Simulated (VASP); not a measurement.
Here is a VASP 6.6.1 calculation.

Contents of INCAR:

```
SYSTEM = TaCo
  PREC = Accurate
  ENCUT = 520
  EDIFF = 1E-6
  ISMEAR = 1
  SIGMA = 0.1
  LREAL = .FALSE.
  LASPH = .TRUE.
  NELM = 150
  ALGO = Normal
  ISIF = 2
  LWAVE = .FALSE.
  LCHARG = .TRUE.
  ISPIN = 2
  MAGMOM = 0 2
  LORBIT = 11
  LMAXMIX = 4
  GGA = B5
  ALDAX = 1.0
  AGGAX = 1.0
  AGGAC = 1.0
  ALDAC = 0.0
  LELF = .TRUE.
```

File KPOINTS:

```
regular mesh
0
G
  9 9 9
  0 0 0
```

File POSCAR:

```
TaCo
3.0684
    0.999999674097      0.000000000000      0.000000000000
    0.000000000000      0.999999674097      0.000000000000
    0.000000000000      0.000000000000      0.999999674097
Ta Co
1 1
Direct
    0.0000000000      0.0000000000      0.0000000000
    0.5000000000      0.5000000000      0.5000000000
```

Potentials or basis: VASP PAW PBE potentials, release 64 (Ta_pv, Co).

Launch:

```sh
$ cat potpaw_PBE.64/Ta_pv/POTCAR potpaw_PBE.64/Co/POTCAR > POTCAR
$ mpirun -np 1 vasp_std > vasp.out
```

Problem. Predict the net moment.

Solution. 1.68 μB per cell.

Problem. Predict the site moments.

Solution. Ta +0.25; Co +1.37 μB.

 The run has no spin-orbit coupling, so splittings on Ta are missing.

Run time: the VASP run behind this (2 atoms in its input) needed 36 s on one MPI rank of Intel Xeon Platinum 8488C (Sapphire Rapids). The host was shared with other jobs.
